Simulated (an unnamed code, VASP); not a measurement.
## CuO (Tenorite) in two plane-wave programs

Aim: how closely do two programs agree when they are given the same cell, functional and k mesh?

Calculated with the unnamed code; plane waves, with VASP 6.6.1 beside it; relaxation of cell and atoms at LDA.

## 1. The structure

It takes space group C2/c (No. 15, monoclinic). The conventional cell has a = 4.684 Å, b = 3.423 Å, c = 5.129 Å, α = 90.00°, β = 99.54°, γ = 90.00°. Nearest to Cu lie 4 O at 1.95 to 1.96 Å. Nearest to O lie 4 Cu at 1.95 to 1.96 Å. Farther neighbours and most contacts between anions are not listed.

Coordinates:

```
Cu O
1.0
     2.34185   -1.71130    0.00000
     2.34185    1.71130    0.00000
    -0.85003    0.00000    5.05787
Cu O
2 2
Direct
  0.00000 0.50000 0.00000
  0.50000 0.00000 0.50000
  0.58160 0.41840 0.25000
  0.41840 0.58160 0.75000
```

## 2. VASP: relaxation of cell and atoms, LDA

The relaxed volume is the usual yardstick between codes: its relative difference is about their pressure difference at one cell divided by the bulk modulus.

Lines of VASP's logs that name or quote its potential files are left out.

INCAR

```
SYSTEM = CuO
PREC = Accurate
ENCUT = 560
EDIFF = 1E-06
NELM = 100
ISMEAR = -1
SIGMA = 0.05
LREAL = .FALSE.
ALGO = Normal
GGA = CA
NBANDS = 23
LORBIT = 11
LWAVE = .FALSE.
LCHARG = .FALSE.
KPAR = 4
IBRION = 2
NSW = 60
ISIF = 3
EDIFFG = -0.01
```

POSCAR

```
CuO
1.0
    2.3418500000     -1.7113000000      0.0000000000
    2.3418500000      1.7113000000      0.0000000000
   -0.8500274268      0.0000000000      5.0578693947
Cu O
2 2
Direct
    0.0000000000      0.5000000000      0.0000000000
    0.5000000000      0.0000000000      0.5000000000
    0.5816000000      0.4184000000      0.2500000000
    0.4184000000      0.5816000000      0.7500000000
```

KPOINTS

```
Automatic mesh
0
Gamma
8 8 5
0 0 0
```

Potentials, in the order of the species: Cu and O (PBE family, release 64).

The run is started by

```bash
mpirun -np 4 vasp_std
```

Numbers of over 12 decimals in the logs are rounded to 6 here.

Output:

```text
[banner, memory and clock lines left out]
running    4 mpi-ranks, on    1 nodes
 distrk:  each k-point on    1 cores,    4 groups
 distr:  one band on    1 cores,    1 groups

 POSCAR found type information on POSCAR CuO
 POSCAR found :  2 types and       4 ions
|                                                                             |
|               ----> ADVICE to this user running VASP <----                  |
|                                                                             |
|     You enforced a specific xc type in the INCAR file but a different       |
|     [... a line on the potential file left out ...]
|     I HOPE YOU KNOW WHAT YOU ARE DOING!                                     |
|                                                                             |

 LDA part: xc-table for (Slater(with rela. corr.)+CA(PZ))
 , standard interpolation
 POSCAR, INCAR and KPOINTS ok, starting setup
 FFT: planning ... GRIDC
 FFT: planning ... GRID_SOFT
 FFT: planning ... GRID
 WAVECAR not read
 entering main loop
       N       E                     dE             d eps       ncg     rms          rms(c)
DAV:   1     0.300496372954E+03    0.30050E+03   -0.17613E+04  4518   0.248E+03
DAV:   2     0.101815624814E+02   -0.29031E+03   -0.27093E+03  4383   0.427E+02
DAV:   3    -0.280632070823E+02   -0.38245E+02   -0.36165E+02  5664   0.173E+02
DAV:   4    -0.293581054759E+02   -0.12949E+01   -0.12905E+01  5115   0.336E+01
DAV:   5    -0.293800029382E+02   -0.21897E-01   -0.21892E-01  5621   0.381E+00    0.177E+01
DAV:   6    -0.271110022186E+02    0.22690E+01   -0.47100E+01  6213   0.176E+02    0.138E+01
DAV:   7    -0.231691604105E+02    0.39418E+01   -0.11540E+01  5125   0.128E+02    0.263E+00
DAV:   8    -0.233093347785E+02   -0.14017E+00   -0.20321E+00  4481   0.102E+01    0.169E+00
DAV:   9    -0.232581902361E+02    0.51145E-01   -0.77770E-02  6866   0.664E+00    0.457E-01
DAV:  10    -0.232551163448E+02    0.30739E-02   -0.14782E-02  5818   0.154E+00    0.386E-01
DAV:  11    -0.232532011020E+02    0.19152E-02   -0.68429E-03  6525   0.770E-01    0.783E-02
DAV:  12    -0.232532253837E+02   -0.24282E-04   -0.44573E-04  5949   0.294E-01    0.576E-02
DAV:  13    -0.232531849773E+02    0.40406E-04   -0.13041E-04  6886   0.128E-01    0.407E-03
DAV:  14    -0.232531854234E+02   -0.44611E-06   -0.80473E-06  4537   0.291E-02
   1 F= -.23253185E+02 E0= -.23244387E+02  d E =-.232532E+02
[... from here on, the cycles between the ionic steps are left out ...]
   2 F= -.23276554E+02 E0= -.23268057E+02  d E =-.233683E-01
   3 F= -.23311740E+02 E0= -.23303139E+02  d E =-.585547E-01
  29 F= -.23409694E+02 E0= -.23400478E+02  d E =-.183851E-02
  30 F= -.23410007E+02 E0= -.23400723E+02  d E =-.215179E-02
  31 F= -.23410122E+02 E0= -.23400863E+02  d E =-.226696E-02
  32 F= -.23411157E+02 E0= -.23401903E+02  d E =-.103490E-02
  33 F= -.23413595E+02 E0= -.23404359E+02  d E =-.347229E-02
  34 F= -.23415772E+02 E0= -.23406609E+02  d E =-.564949E-02
  35 F= -.23415813E+02 E0= -.23406663E+02  d E =-.569100E-02
  36 F= -.23416201E+02 E0= -.23407088E+02  d E =-.388073E-03
  37 F= -.23416200E+02 E0= -.23407085E+02  d E =-.386490E-03
  38 F= -.23416201E+02 E0= -.23407087E+02  d E =-.387601E-03
 curvature:  -0.81 expect dE=-0.300E-03 dE for cont linesearch -0.274E-06
 trial: gam= 0.41672 g(F)=  0.391E-04 g(S)=  0.332E-03 ort = 0.327E-04 (trialstep = 0.969E+00)
 search vector abs. value=  0.945E-03
 bond charge predicted
       N       E                     dE             d eps       ncg     rms          rms(c)
DAV:   1    -0.234186513508E+02   -0.24496E-02   -0.10315E-01  6320   0.315E+00    0.349E-01
DAV:   2    -0.234171193670E+02    0.15320E-02   -0.42988E-03  5980   0.177E+00    0.189E-01
DAV:   3    -0.234166082137E+02    0.51115E-03   -0.13024E-03  5965   0.127E+00    0.120E-01
DAV:   4    -0.234163431176E+02    0.26510E-03   -0.52421E-04  6170   0.698E-01    0.151E-02
DAV:   5    -0.234163480812E+02   -0.49636E-05   -0.10052E-04  5374   0.104E-01    0.869E-03
DAV:   6    -0.234163472498E+02    0.83137E-06   -0.26863E-06  4355   0.416E-02
  39 F= -.23416347E+02 E0= -.23407262E+02  d E =-.146303E-03
 trial-energy change:   -0.000146  1 .order   -0.000173   -0.000373    0.000027
 step:   0.8670(harm=  0.9034)  dis= 0.00088  next Energy=   -23.416349 (dE=-0.148E-03)
 reached required accuracy - stopping structural energy minimisation
```

OUTCAR, selected parts (step 2):

```text
ion  position               nearest neighbor table
   1  0.000  0.500  0.000-   3 1.95   4 1.95   4 1.96   3 1.96
   2  0.500  0.000  0.500-   4 1.95   3 1.95   4 1.96   3 1.96
   3  0.582  0.418  0.250-   2 1.95   1 1.95   2 1.96   1 1.96
   4  0.418  0.582  0.750-   1 1.95   2 1.95   2 1.96   1 1.96

  LATTYP: Found a base centered monoclinic cell.
 ALAT       =     4.6837000000
 B/A-ratio  =     0.7307470589
 C/A-ratio  =     1.0950317057
 COS(beta)  =    -0.1657361228

 Subroutine GETGRP returns: Found  4 space group operations
 (whereof  2 operations were pure point group operations)

The static configuration has the point symmetry S_2 .
 The point group associated with its full space group is C_2h.

 Found     93 irreducible k-points:

   k-points           NKPTS =     93   k-points in BZ     NKDIM =     93   number of bands    NBANDS=     23

   dimension x,y,z NGX =    24 NGY =   24 NGZ =   40
   dimension x,y,z NGXF=    48 NGYF=   48 NGZF=   80

   ENCUT  =  560.0 eV  41.16 Ry    6.42 a.u.   5.60  5.60  9.90*2*pi/ulx,y,z

   NELECT =      34.0000    total number of electrons

 k-points in reciprocal lattice and weights: Automatic mesh
   0.00000000  0.00000000  0.00000000       0.003
   0.12500000 -0.00000000  0.00000000       0.013
   0.25000000 -0.00000000  0.00000000       0.013
   0.37500000 -0.00000000  0.00000000       0.013
   0.50000000 -0.00000000  0.00000000       0.006
   0.12500000  0.12500000 -0.00000000       0.006
   0.25000000  0.12500000  0.00000000       0.013
   0.37500000  0.12500000  0.00000000       0.013
   0.50000000  0.12500000  0.00000000       0.013
[...]
-0.12500000 -0.25000000  0.40000000       0.013
  -0.12500000 -0.12500000  0.40000000       0.006

 average (electrostatic) potential at core
       1 -65.5656       2 -65.5656       3 -70.5017       4 -70.5017

 E-fermi :   5.3877

 k-point     1 :       0.0000    0.0000    0.0000
  band No.  band energies     occupation
    ...
     12       2.7361      2.00000
     13       2.8010      2.00000
     14       2.8039      2.00000
     15       2.8857      2.00000
     16       3.3150      2.00000
     17       6.0163      0.00001
     18       6.2111      0.00000
     19       7.0515      0.00000
     20      11.5678      0.00000
     21      12.9471      0.00000
    ...

 k-point     2 :       0.1250   -0.0000    0.0000
  band No.  band energies     occupation
    ...
     12       2.7614      2.00000
     13       2.7862      2.00000
     14       3.0012      2.00000
     15       3.0400      2.00000
     16       3.3635      2.00000
     17       5.8251      0.00032
     18       6.1122      0.00000
     19       7.5546      0.00000
     20      12.1569      0.00000
     21      12.4555      0.00000
    ...

 k-point     3 :       0.2500   -0.0000    0.0000
  band No.  band energies     occupation
    ...
     12       2.6898      2.00000
     13       2.7585      2.00000
     14       3.2577      2.00000
     15       3.3337      2.00000
     16       3.4351      2.00000
     17       5.5514      0.07298
     18       6.0058      0.00001
     19       8.6265      0.00000
     20      11.1942      0.00000
     21      13.5320      0.00000
    ...

  Total       -0.0370239      0.0096133     -0.0146907      0.0000000      0.0000000     -0.0206949
  in kB       -1.4422629      0.3744874     -0.5722748      0.0000000      0.0000000     -0.8061678
  external PRESSURE =      -0.5466834 kB  Pullay stress =       0.0000000 kB

  energy-cutoff  :      560.00
  volume of cell :       41.13
      direct lattice vectors                 reciprocal lattice vectors
     2.087470026 -1.939490058  0.157416777     0.238114700 -0.257799723  0.018693696
     2.087470026  1.939490058  0.157416777     0.238114700  0.257799723  0.018693696
    -0.396420166  0.000000000  5.049481279    -0.014846376  0.000000000  0.196874598

 POSITION                                       TOTAL-FORCE (eV/Angst)
 -----------------------------------------------------------------------------------
      1.04374      0.96975      0.07871         0.000000     -0.000000      0.000000
      0.84552     -0.96975      2.60345         0.000000     -0.000000      0.000000
      1.98836     -0.00431      1.41979         0.000000      0.006156      0.000000
      1.79015      0.00431      3.94453        -0.000000     -0.006156     -0.000000
 -----------------------------------------------------------------------------------
    total drift:                                0.000000      0.000000     -0.000000

  FREE ENERGIE OF THE ION-ELECTRON SYSTEM (eV)
  ---------------------------------------------------
  free  energy   TOTEN  =       -23.4163472498 eV

  energy  without entropy=      -23.3981765668  energy(sigma->0) =      -23.40726191

 reached required accuracy - stopping structural energy minimisation

 total charge
# of ion       s       p       d       tot
------------------------------------------
    1        0.427   0.456   9.148  10.031
    2        0.427   0.456   9.148  10.031
    3        1.565   3.390   0.000   4.955
    4        1.565   3.390   0.000   4.955
--------------------------------------------------
tot          3.985   7.692  18.295  29.972

[... 3 further parts left out ...]
```

This run has no spin polarisation, so a moment on Cu, if there is one, isn't seen. Oxides and halides of Cu are often magnetic insulators, and a metal at this level, without U or exact exchange, may be an artefact. The run keeps the 4 symmetry operations of its start, so it cannot find a distortion of lower symmetry.

[end of part 1 of 2]

[Lines on the potential files, build, host, timing and source positions are cut from VASP's logs without a mark.]

[Logs are printed without paths, hosts, clocks, repeated set-up lines and the standing remarks that a program may print on its own settings, such as how far it seeks lower states.]

[Hosts, paths, dates, database ids (printed as entryN), source tags and the programs' standing remarks are cut or masked in the printed files.]
